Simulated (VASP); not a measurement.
## Band gap of BaZrO3: mesh and cell

Aim: test what besides the functional moves the gap of BaZrO3. The starting structure is a measured crystal structure from the Crystallography Open Database. Cell and atoms stay as given unless a step says otherwise.

Method: Kohn-Sham DFT with plane waves and PAW; LDA, in VASP 6.6.1.

## Step 1: The starting structure

Symmetry: Pm-3m, No. 221, cubic system. The conventional cell has a = 4.191 Å, b = 4.191 Å, c = 4.191 Å, α = 90.00°, β = 90.00°, γ = 90.00°. Nearest to Ba lie 12 O at 2.96 Å. Nearest to Zr lie 6 O at 2.10 Å. Nearest to O lie 2 Zr at 2.10 Å and 4 Ba at 2.96 Å. Farther neighbours and most contacts between anions are not listed.

Coordinates:

```cif
data_structure
_symmetry_space_group_name_H-M 'P 1'
_symmetry_Int_Tables_number 1
_cell_length_a 4.1913
_cell_length_b 4.1913
_cell_length_c 4.1913
_cell_angle_alpha 90.000
_cell_angle_beta 90.000
_cell_angle_gamma 90.000
_cell_volume 73.63
loop_
_atom_site_label
_atom_site_type_symbol
_atom_site_fract_x
_atom_site_fract_y
_atom_site_fract_z
_atom_site_occupancy
Ba1 Ba 0.00000 0.00000 0.00000 1
Zr2 Zr 0.50000 0.50000 0.50000 1
O3 O 0.50000 0.50000 0.00000 1
O4 O 0.50000 0.00000 0.50000 1
O5 O 0.00000 0.50000 0.50000 1
```

## Step 2: Reference bands

Input file INCAR:

```
SYSTEM = BaZrO3
PREC = Accurate
ENCUT = 460
EDIFF = 1E-06
NELM = 100
ISMEAR = 0
SIGMA = 0.03
LREAL = .FALSE.
ALGO = Normal
GGA = CA
NBANDS = 35
LASPH = .TRUE.
LORBIT = 11
LWAVE = .FALSE.
LCHARG = .FALSE.
KPAR = 8
```

Input file POSCAR:

```
BaZrO3
1.0
    4.1913400000      0.0000000000      0.0000000000
    0.0000000000      4.1913400000      0.0000000000
    0.0000000000      0.0000000000      4.1913400000
Ba Zr O
1 1 3
Direct
    0.0000000000      0.0000000000      0.0000000000
    0.5000000000      0.5000000000      0.5000000000
    0.5000000000      0.5000000000      0.0000000000
    0.5000000000      0.0000000000      0.5000000000
    0.0000000000      0.5000000000      0.5000000000
```

Input file KPOINTS:

```
Automatic mesh
0
Gamma
6 6 6
0 0 0
```

Input file KPOINTS_OPT:

```
Line mode
8
Line-mode
Reciprocal
  0.00000000   0.00000000   0.00000000 GAMMA
  0.00000000   0.50000000   0.00000000 X

  0.00000000   0.50000000   0.00000000 X
  0.50000000   0.50000000   0.00000000 M

  0.50000000   0.50000000   0.00000000 M
  0.00000000   0.00000000   0.00000000 GAMMA

  0.00000000   0.00000000   0.00000000 GAMMA
  0.50000000   0.50000000   0.50000000 R

  0.50000000   0.50000000   0.50000000 R
  0.00000000   0.50000000   0.00000000 X

  0.50000000   0.50000000   0.00000000 M
  0.50000000   0.50000000   0.50000000 R
```

PAW data sets: Ba_sv, Zr_sv and O (LDA family, release 64).

Started as:

```bash
mpirun -np 8 vasp_std
```

The log of the run:

```text
[banner, memory and clock lines left out]
running    8 mpi-ranks, on    1 nodes
 distrk:  each k-point on    1 cores,    8 groups
 distr:  one band on    1 cores,    1 groups

 POSCAR found type information on POSCAR BaZrO
 POSCAR found :  3 types and       5 ions
|                                                                             |
|           W    W    AA    RRRRR   N    N  II  N    N   GGGG   !!!           |
|           W    W   A  A   R    R  NN   N  II  NN   N  G    G  !!!           |
|           W    W  A    A  R    R  N N  N  II  N N  N  G       !!!           |
|           W WW W  AAAAAA  RRRRR   N  N N  II  N  N N  G  GGG   !            |
|           WW  WW  A    A  R   R   N   NN  II  N   NN  G    G                |
|           W    W  A    A  R    R  N    N  II  N    N   GGGG   !!!           |
|                                                                             |
|     For optimal performance we recommend to set                             |
|       NCORE = 2 up to number-of-cores-per-socket                            |
|     NCORE specifies how many cores store one orbital (NPAR=cpu/NCORE).      |
|     This setting can greatly improve the performance of VASP for DFT.       |
|     The default, NCORE=1 might be grossly inefficient on modern             |
|     multi-core architectures or massively parallel machines. Do your        |
|     Unfortunately you need to use the default for GW and RPA                |
|     calculations (for HF NCORE is supported but not extensively tested      |
|     yet).                                                                   |
|                                                                             |

 LDA part: xc-table for (Slater(with rela. corr.)+CA(PZ))
 , standard interpolation
 POSCAR, INCAR and KPOINTS ok, starting setup
 FFT: planning ... GRIDC
 FFT: planning ... GRID_SOFT
 FFT: planning ... GRID
 WAVECAR not read
 entering main loop
       N       E                     dE             d eps       ncg     rms          rms(c)
DAV:   1     0.261925055702E+03    0.26193E+03   -0.19593E+04  1400   0.102E+03
DAV:   2    -0.346118919491E+02   -0.29654E+03   -0.28442E+03  1692   0.287E+02
DAV:   3    -0.526190205811E+02   -0.18007E+02   -0.17873E+02  2106   0.622E+01
DAV:   4    -0.530994539341E+02   -0.48043E+00   -0.47880E+00  1931   0.792E+00
DAV:   5    -0.531051294199E+02   -0.56755E-02   -0.56751E-02  1886   0.801E-01    0.291E+01
DAV:   6    -0.460943239356E+02    0.70108E+01   -0.20802E+01  1587   0.297E+01    0.113E+01
DAV:   7    -0.458245550514E+02    0.26977E+00   -0.18690E+00  1708   0.710E+00    0.910E+00
DAV:   8    -0.457569913406E+02    0.67564E-01   -0.44558E-01  1703   0.449E+00    0.312E+00
DAV:   9    -0.457340611075E+02    0.22930E-01   -0.65751E-02  1605   0.167E+00    0.605E-01
DAV:  10    -0.457339409286E+02    0.12018E-03   -0.56120E-03  1813   0.533E-01    0.143E-01
DAV:  11    -0.457338615701E+02    0.79358E-04   -0.58675E-04  1564   0.182E-01    0.289E-02
DAV:  12    -0.457338658267E+02   -0.42566E-05   -0.38743E-05  1769   0.386E-02    0.357E-02
DAV:  13    -0.457338636543E+02    0.21725E-05   -0.44452E-06  1647   0.172E-02    0.297E-03
DAV:  14    -0.457338636974E+02   -0.43116E-07   -0.31559E-07   890   0.410E-03
   1 F= -.45733864E+02 E0= -.45733864E+02  d E =-.677363E-29
 Start KPOINTS_OPT (optional k-point list driver)
k-point batch [1-20\48]
       N       E                     dE             ncg
DAV:   1    -0.780877197538E+03   -0.16517E+05     1408
DAV:   2    -0.644957664397E+04   -0.56687E+04     1746
DAV:   3    -0.680194556609E+04   -0.35237E+03     2211
DAV:   4    -0.680795386620E+04   -0.60083E+01     1884
DAV:   5    -0.680803117060E+04   -0.77304E-01     1829
DAV:   6    -0.680803236296E+04   -0.11924E-02     1849
DAV:   7    -0.680803238467E+04   -0.21703E-04     1738
DAV:   8    -0.680803238539E+04   -0.72917E-06     1199
[...]
k-point batch [41-48\48]
       N       E                     dE             ncg
DAV:   1     0.139910931768E+05   -0.10587E+05      560
DAV:   2     0.116890621686E+05   -0.23020E+04      703
DAV:   3     0.115424831739E+05   -0.14658E+03      959
DAV:   4     0.115396853331E+05   -0.27978E+01      736
DAV:   5     0.115396342299E+05   -0.51103E-01      774
DAV:   6     0.115396338867E+05   -0.34311E-03      717
DAV:   7     0.115396338801E+05   -0.66677E-05      723
DAV:   8     0.115396338800E+05   -0.12454E-06      466
```

Run time: 16 s. Hardware: 8 MPI ranks of Intel Xeon Platinum 8559C (Emerald Rapids), shared host; peak memory 1.6 GiB.

The logs omit lines about the potential files and the build; timing stands in the text.

From OUTCAR (step 2):

```text
ion  position               nearest neighbor table
   1  0.000  0.000  0.000-   3 2.96   4 2.96   5 2.96   4 2.96   5 2.96   3 2.96   5 2.96   5 2.96
                             3 2.96   4 2.96   4 2.96   3 2.96   2 3.63   2 3.63   2 3.63   2 3.63
   2  0.500  0.500  0.500-   3 2.10   4 2.10   5 2.10   3 2.10   4 2.10   5 2.10   1 3.63   1 3.63
                             1 3.63   1 3.63   1 3.63   1 3.63   1 3.63   1 3.63
   3  0.500  0.500  0.000-   2 2.10   2 2.10   1 2.96   1 2.96   1 2.96   1 2.96
   4  0.500  0.000  0.500-   2 2.10   2 2.10   1 2.96   1 2.96   1 2.96   1 2.96
   5  0.000  0.500  0.500-   2 2.10   2 2.10   1 2.96   1 2.96   1 2.96   1 2.96

  LATTYP: Found a simple cubic cell.
 ALAT       =     4.1913400000

 Subroutine GETGRP returns: Found 48 space group operations
 (whereof 48 operations were pure point group operations)

The static configuration has the point symmetry O_h .

 Found     20 irreducible k-points:

   k-points           NKPTS =     20   k-points in BZ     NKDIM =     20   number of bands    NBANDS=     35

   dimension x,y,z NGX =    30 NGY =   30 NGZ =   30
   dimension x,y,z NGXF=    60 NGYF=   60 NGZF=   60

   ENCUT  =  460.0 eV  33.81 Ry    5.81 a.u.   7.33  7.33  7.33*2*pi/ulx,y,z

   NELECT =      40.0000    total number of electrons

 k-points in reciprocal lattice and weights: Automatic mesh
   0.00000000  0.00000000  0.00000000       0.005
   0.16666667  0.00000000  0.00000000       0.028
   0.33333333  0.00000000  0.00000000       0.028
   0.50000000  0.00000000  0.00000000       0.014
   0.16666667  0.16666667  0.00000000       0.056
   0.33333333  0.16666667  0.00000000       0.111
   0.50000000  0.16666667  0.00000000       0.056
   0.33333333  0.33333333  0.00000000       0.056
   0.50000000  0.33333333  0.00000000       0.056
[...]
0.50000000  0.50000000  0.33333333       0.028
   0.50000000  0.50000000  0.50000000       0.005

 average (electrostatic) potential at core
       1 -32.9382       2 -78.0179       3 -70.5382       4 -70.5382       5 -70.5382

 E-fermi :   3.6983

 k-point     1 :       0.0000    0.0000    0.0000
  band No.  band energies     occupation
    ...
     16       2.4646      2.00000
     17       2.4646      2.00000
     18       3.2494      2.00000
     19       3.2494      2.00000
     20       3.2494      2.00000
     21       6.5390      0.00000
     22       6.5390      0.00000
     23       6.5390      0.00000
     24       7.9841      0.00000
     25       7.9841      0.00000
    ...

 k-point     2 :       0.1667    0.0000    0.0000
  band No.  band energies     occupation
    ...
     16       2.2078      2.00000
     17       2.2553      2.00000
     18       2.5878      2.00000
     19       3.1616      2.00000
     20       3.1616      2.00000
     21       6.6372      0.00000
     22       7.1638      0.00000
     23       7.1638      0.00000
     24       8.4283      0.00000
     25       8.4411      0.00000
    ...

 k-point     3 :       0.3333    0.0000    0.0000
  band No.  band energies     occupation
    ...
     16       1.8373      2.00000
     17       1.8696      2.00000
     18       1.8958      2.00000
     19       3.0542      2.00000
     20       3.0542      2.00000
     21       6.8611      0.00000
     22       8.4100      0.00000
     23       8.4100      0.00000
     24       9.3262      0.00000
     25       9.4590      0.00000
    ...

  Total       -2.0160567     -2.0160567     -2.0160567      0.0000000     -0.0000000     -0.0000000
  in kB      -43.8686873    -43.8686873    -43.8686873      0.0000000     -0.0000000     -0.0000000
  external PRESSURE =     -43.8686873 kB  Pullay stress =       0.0000000 kB

  energy-cutoff  :      460.00
  volume of cell :       73.63
      direct lattice vectors                 reciprocal lattice vectors
     4.191340000  0.000000000  0.000000000     0.238587182  0.000000000  0.000000000
     0.000000000  4.191340000  0.000000000     0.000000000  0.238587182  0.000000000
     0.000000000  0.000000000  4.191340000     0.000000000  0.000000000  0.238587182

 POSITION                                       TOTAL-FORCE (eV/Angst)
 -----------------------------------------------------------------------------------
      0.00000      0.00000      0.00000         0.000000      0.000000      0.000000
      2.09567      2.09567      2.09567         0.000000      0.000000      0.000000
      2.09567      2.09567      0.00000         0.000000      0.000000      0.000000
      2.09567      0.00000      2.09567         0.000000      0.000000      0.000000
      0.00000      2.09567      2.09567         0.000000      0.000000      0.000000
 -----------------------------------------------------------------------------------
    total drift:                                0.000000      0.000000     -0.000000

  FREE ENERGIE OF THE ION-ELECTRON SYSTEM (eV)
  ---------------------------------------------------
  free  energy   TOTEN  =       -45.7338636974 eV

  energy  without entropy=      -45.7338636974  energy(sigma->0) =      -45.73386370

 total charge
# of ion       s       p       d       tot
------------------------------------------
    1        1.998   5.616   0.277   7.891
    2        2.204   6.089   1.451   9.744
    3        1.557   3.465   0.000   5.023
    4        1.557   3.465   0.000   5.023
    5        1.557   3.465   0.000   5.023
--------------------------------------------------
tot          8.875  22.101   1.728  32.704

[... 3 further parts left out ...]
```

At this level the cell is under a tension of 4.4 GPa, so at these settings it is away from equilibrium.

The reference gap is 3.071 eV.

## Step 3: Bands with cell and atoms relaxed by LDA

Against step 2 the input has another starting structure. The cell comes from a relaxation at this level, not shown (71.96 Å³).

INCAR is that of step 2.

POSCAR: that of step 2 with these lines changed.

```diff
@@ -2,5 +2,5 @@
 1.0
-    4.1913400000      0.0000000000      0.0000000000
-    0.0000000000      4.1913400000      0.0000000000
-    0.0000000000      0.0000000000      4.1913400000
+    4.1594058357      0.0000000000      0.0000000000
+    0.0000000000      4.1594058357      0.0000000000
+    0.0000000000      0.0000000000      4.1594058357
 Ba Zr O
```

KPOINTS is that of step 2.

KPOINTS_OPT is that of step 2.

Started as:

```bash
mpirun -np 8 vasp_std
```

The log of the run:

```text
[banner, memory and clock lines left out]
running    8 mpi-ranks, on    1 nodes
[...]
[... a notice as in an earlier step ...]

 LDA part: xc-table for (Slater(with rela. corr.)+CA(PZ))
 , standard interpolation
 POSCAR, INCAR and KPOINTS ok, starting setup
[...]
entering main loop
       N       E                     dE             d eps       ncg     rms          rms(c)
DAV:   1     0.256361755696E+03    0.25636E+03   -0.19701E+04  1400   0.102E+03
DAV:   2    -0.357257309924E+02   -0.29209E+03   -0.27961E+03  1725   0.288E+02
DAV:   3    -0.525899961519E+02   -0.16864E+02   -0.16746E+02  2170   0.604E+01
DAV:   4    -0.530655086580E+02   -0.47551E+00   -0.47410E+00  1919   0.767E+00
[...]
DAV:  12    -0.457522834957E+02   -0.35685E-05   -0.37335E-05  1754   0.398E-02    0.397E-02
DAV:  13    -0.457522809194E+02    0.25763E-05   -0.47647E-06  1595   0.181E-02    0.209E-03
DAV:  14    -0.457522809573E+02   -0.37878E-07   -0.33015E-07   928   0.402E-03
   1 F= -.45752281E+02 E0= -.45752281E+02  d E =-.186894E-28
 Start KPOINTS_OPT (optional k-point list driver)
k-point batch [1-20\48]
       N       E                     dE             ncg
DAV:   1    -0.552085399090E+03   -0.16931E+05     1400
DAV:   2    -0.628810630903E+04   -0.57360E+04     1698
DAV:   3    -0.664762974692E+04   -0.35952E+03     2233
DAV:   4    -0.665403377206E+04   -0.64040E+01     1882
DAV:   5    -0.665411274876E+04   -0.78977E-01     1850
DAV:   6    -0.665411438020E+04   -0.16314E-02     1793
DAV:   7    -0.665411442008E+04   -0.39884E-04     1812
DAV:   8    -0.665411442170E+04   -0.16191E-05     1202
DAV:   9    -0.665411442175E+04   -0.42845E-07     1144
[...]
k-point batch [41-48\48]
       N       E                     dE             ncg
DAV:   1     0.136950827982E+05   -0.10847E+05      560
DAV:   2     0.113927719370E+05   -0.23023E+04      665
DAV:   3     0.112414788666E+05   -0.15129E+03      997
DAV:   4     0.112388789957E+05   -0.25999E+01      698
DAV:   5     0.112388111580E+05   -0.67838E-01      788
DAV:   6     0.112388105910E+05   -0.56703E-03      703
DAV:   7     0.112388105740E+05   -0.16954E-04      719
DAV:   8     0.112388105733E+05   -0.76698E-06      492
```

Run time: 15 s. Hardware: 8 MPI ranks; peak memory 1.6 GiB; 1.9 min of CPU time.

Parts of OUTCAR (step 3):

```text
  Total       -0.2695186     -0.2695186     -0.2695186     -0.0000000     -0.0000000      0.0000000
  in kB       -6.0007482     -6.0007482     -6.0007482     -0.0000000     -0.0000000      0.0000000
  external PRESSURE =      -6.0007482 kB  Pullay stress =       0.0000000 kB

 POSITION                                       TOTAL-FORCE (eV/Angst)
 -----------------------------------------------------------------------------------
      0.00000      0.00000      0.00000         0.000000      0.000000      0.000000
      2.07970      2.07970      2.07970         0.000000      0.000000      0.000000
      2.07970      2.07970      0.00000         0.000000      0.000000      0.000000
      2.07970      0.00000      2.07970         0.000000      0.000000      0.000000
      0.00000      2.07970      2.07970         0.000000      0.000000      0.000000
 -----------------------------------------------------------------------------------
    total drift:                                0.000000      0.000000     -0.000000

  FREE ENERGIE OF THE ION-ELECTRON SYSTEM (eV)
  ---------------------------------------------------
  free  energy   TOTEN  =       -45.7522809573 eV

  energy  without entropy=      -45.7522809573  energy(sigma->0) =      -45.75228096

[... 1 part as in an earlier step ...]

[... 2 further parts left out ...]
[key lines of the parts left out:]
E-fermi :   3.8647
```

With cell and atoms relaxed by LDA the gap is 3.117 eV, +0.046 eV from the reference.

## Step 4: Bands with an 8×8×8 mesh

Against step 2 the input has an 8×8×8 mesh.

INCAR is that of step 3.

POSCAR: that of step 3 with these lines changed.

```diff
@@ -2,5 +2,5 @@
 1.0
-    4.1594058357      0.0000000000      0.0000000000
-    0.0000000000      4.1594058357      0.0000000000
-    0.0000000000      0.0000000000      4.1594058357
+    4.1913400000      0.0000000000      0.0000000000
+    0.0000000000      4.1913400000      0.0000000000
+    0.0000000000      0.0000000000      4.1913400000
 Ba Zr O
```

Input file KPOINTS:

```
Automatic mesh
0
Gamma
8 8 8
0 0 0
```

KPOINTS_OPT is that of step 3.

Started as:

```bash
mpirun -np 8 vasp_std
```

The log of the run:

```text
[... set-up lines as in an earlier step ...]
 entering main loop
       N       E                     dE             d eps       ncg     rms          rms(c)
DAV:   1     0.256754408935E+03    0.25675E+03   -0.19879E+04  2450   0.102E+03
DAV:   2    -0.353701778461E+02   -0.29212E+03   -0.27959E+03  2971   0.284E+02
DAV:   3    -0.526406656247E+02   -0.17270E+02   -0.17144E+02  3770   0.610E+01
DAV:   4    -0.531000216215E+02   -0.45936E+00   -0.45797E+00  3381   0.791E+00
[...]
DAV:  12    -0.457340884399E+02   -0.38814E-05   -0.38969E-05  3000   0.393E-02    0.373E-02
DAV:  13    -0.457340862653E+02    0.21746E-05   -0.48728E-06  2843   0.178E-02    0.312E-03
DAV:  14    -0.457340863005E+02   -0.35219E-07   -0.33465E-07  1602   0.420E-03
   1 F= -.45734086E+02 E0= -.45734086E+02  d E =-.303708E-29
 Start KPOINTS_OPT (optional k-point list driver)
k-point batch [1-35\48]
       N       E                     dE             ncg
DAV:   1    -0.143184045377E+04   -0.29457E+05     2450
DAV:   2    -0.112588732480E+05   -0.98270E+04     3024
DAV:   3    -0.118869159627E+05   -0.62804E+03     3870
DAV:   4    -0.118982124364E+05   -0.11296E+02     3404
DAV:   5    -0.118983504868E+05   -0.13805E+00     3196
DAV:   6    -0.118983519390E+05   -0.14523E-02     3157
DAV:   7    -0.118983519638E+05   -0.24824E-04     3085
DAV:   8    -0.118983519643E+05   -0.48401E-06     2170
k-point batch [36-48\48]
       N       E                     dE             ncg
DAV:   1     0.189181987506E+05   -0.15808E+05      910
DAV:   2     0.151912273309E+05   -0.37270E+04     1100
DAV:   3     0.149550784472E+05   -0.23615E+03     1529
DAV:   4     0.149500181615E+05   -0.50603E+01     1203
DAV:   5     0.149499539873E+05   -0.64174E-01     1243
DAV:   6     0.149499533820E+05   -0.60525E-03     1163
DAV:   7     0.149499533742E+05   -0.78339E-05     1170
DAV:   8     0.149499533740E+05   -0.26350E-06      803
```

Run time: 20 s. Hardware: 8 MPI ranks; peak memory 1.9 GiB; 2.5 min of CPU time.

OUTCAR, selected parts (step 4):

```text
  Total       -2.0175991     -2.0175991     -2.0175991     -0.0000000     -0.0000000      0.0000000
  in kB      -43.9022508    -43.9022508    -43.9022508     -0.0000000     -0.0000000      0.0000000
  external PRESSURE =     -43.9022508 kB  Pullay stress =       0.0000000 kB

  FREE ENERGIE OF THE ION-ELECTRON SYSTEM (eV)
  ---------------------------------------------------
  free  energy   TOTEN  =       -45.7340863005 eV

  energy  without entropy=      -45.7340863005  energy(sigma->0) =      -45.73408630

[... 2 parts as in an earlier step ...]

[... 2 further parts left out ...]
[key lines of the parts left out:]
E-fermi :   3.6981
```

With an 8×8×8 mesh the gap is 3.071 eV, +0.000 eV from the reference.

## Step 5: All runs side by side

```csv
run,gap (eV),change (eV),core minutes
reference,3.071,-,2.11
cell and atoms relaxed by LDA,3.117,0.046,2.05
an 8×8×8 mesh,3.071,0.0,2.64
```

Core minutes are wall time times ranks of the run shown, on a shared host.

## Step 6: What came out

* reference gap: 3.071 eV
* gap with cell and atoms relaxed by LDA: 3.117 eV
* gap with an 8×8×8 mesh: 3.071 eV

Among the runs that read a gap along the path, the one with cell and atoms relaxed by LDA moves it most, by +0.046 eV. On finer settings it changes by +0.000 eV with an 8×8×8 mesh. The functional's own error isn't tested here. Further runs on this material are not shown.

[Lines on the potential files, build, host, timing and source positions are cut from VASP's logs without a mark.]

[Logs are printed without paths, hosts, clocks, repeated set-up lines and the standing remarks that a program may print on its own settings, such as how far it seeks lower states.]

[Hosts, paths, dates, database ids (printed as entryN), source tags and the programs' standing remarks are cut or masked in the printed files.]
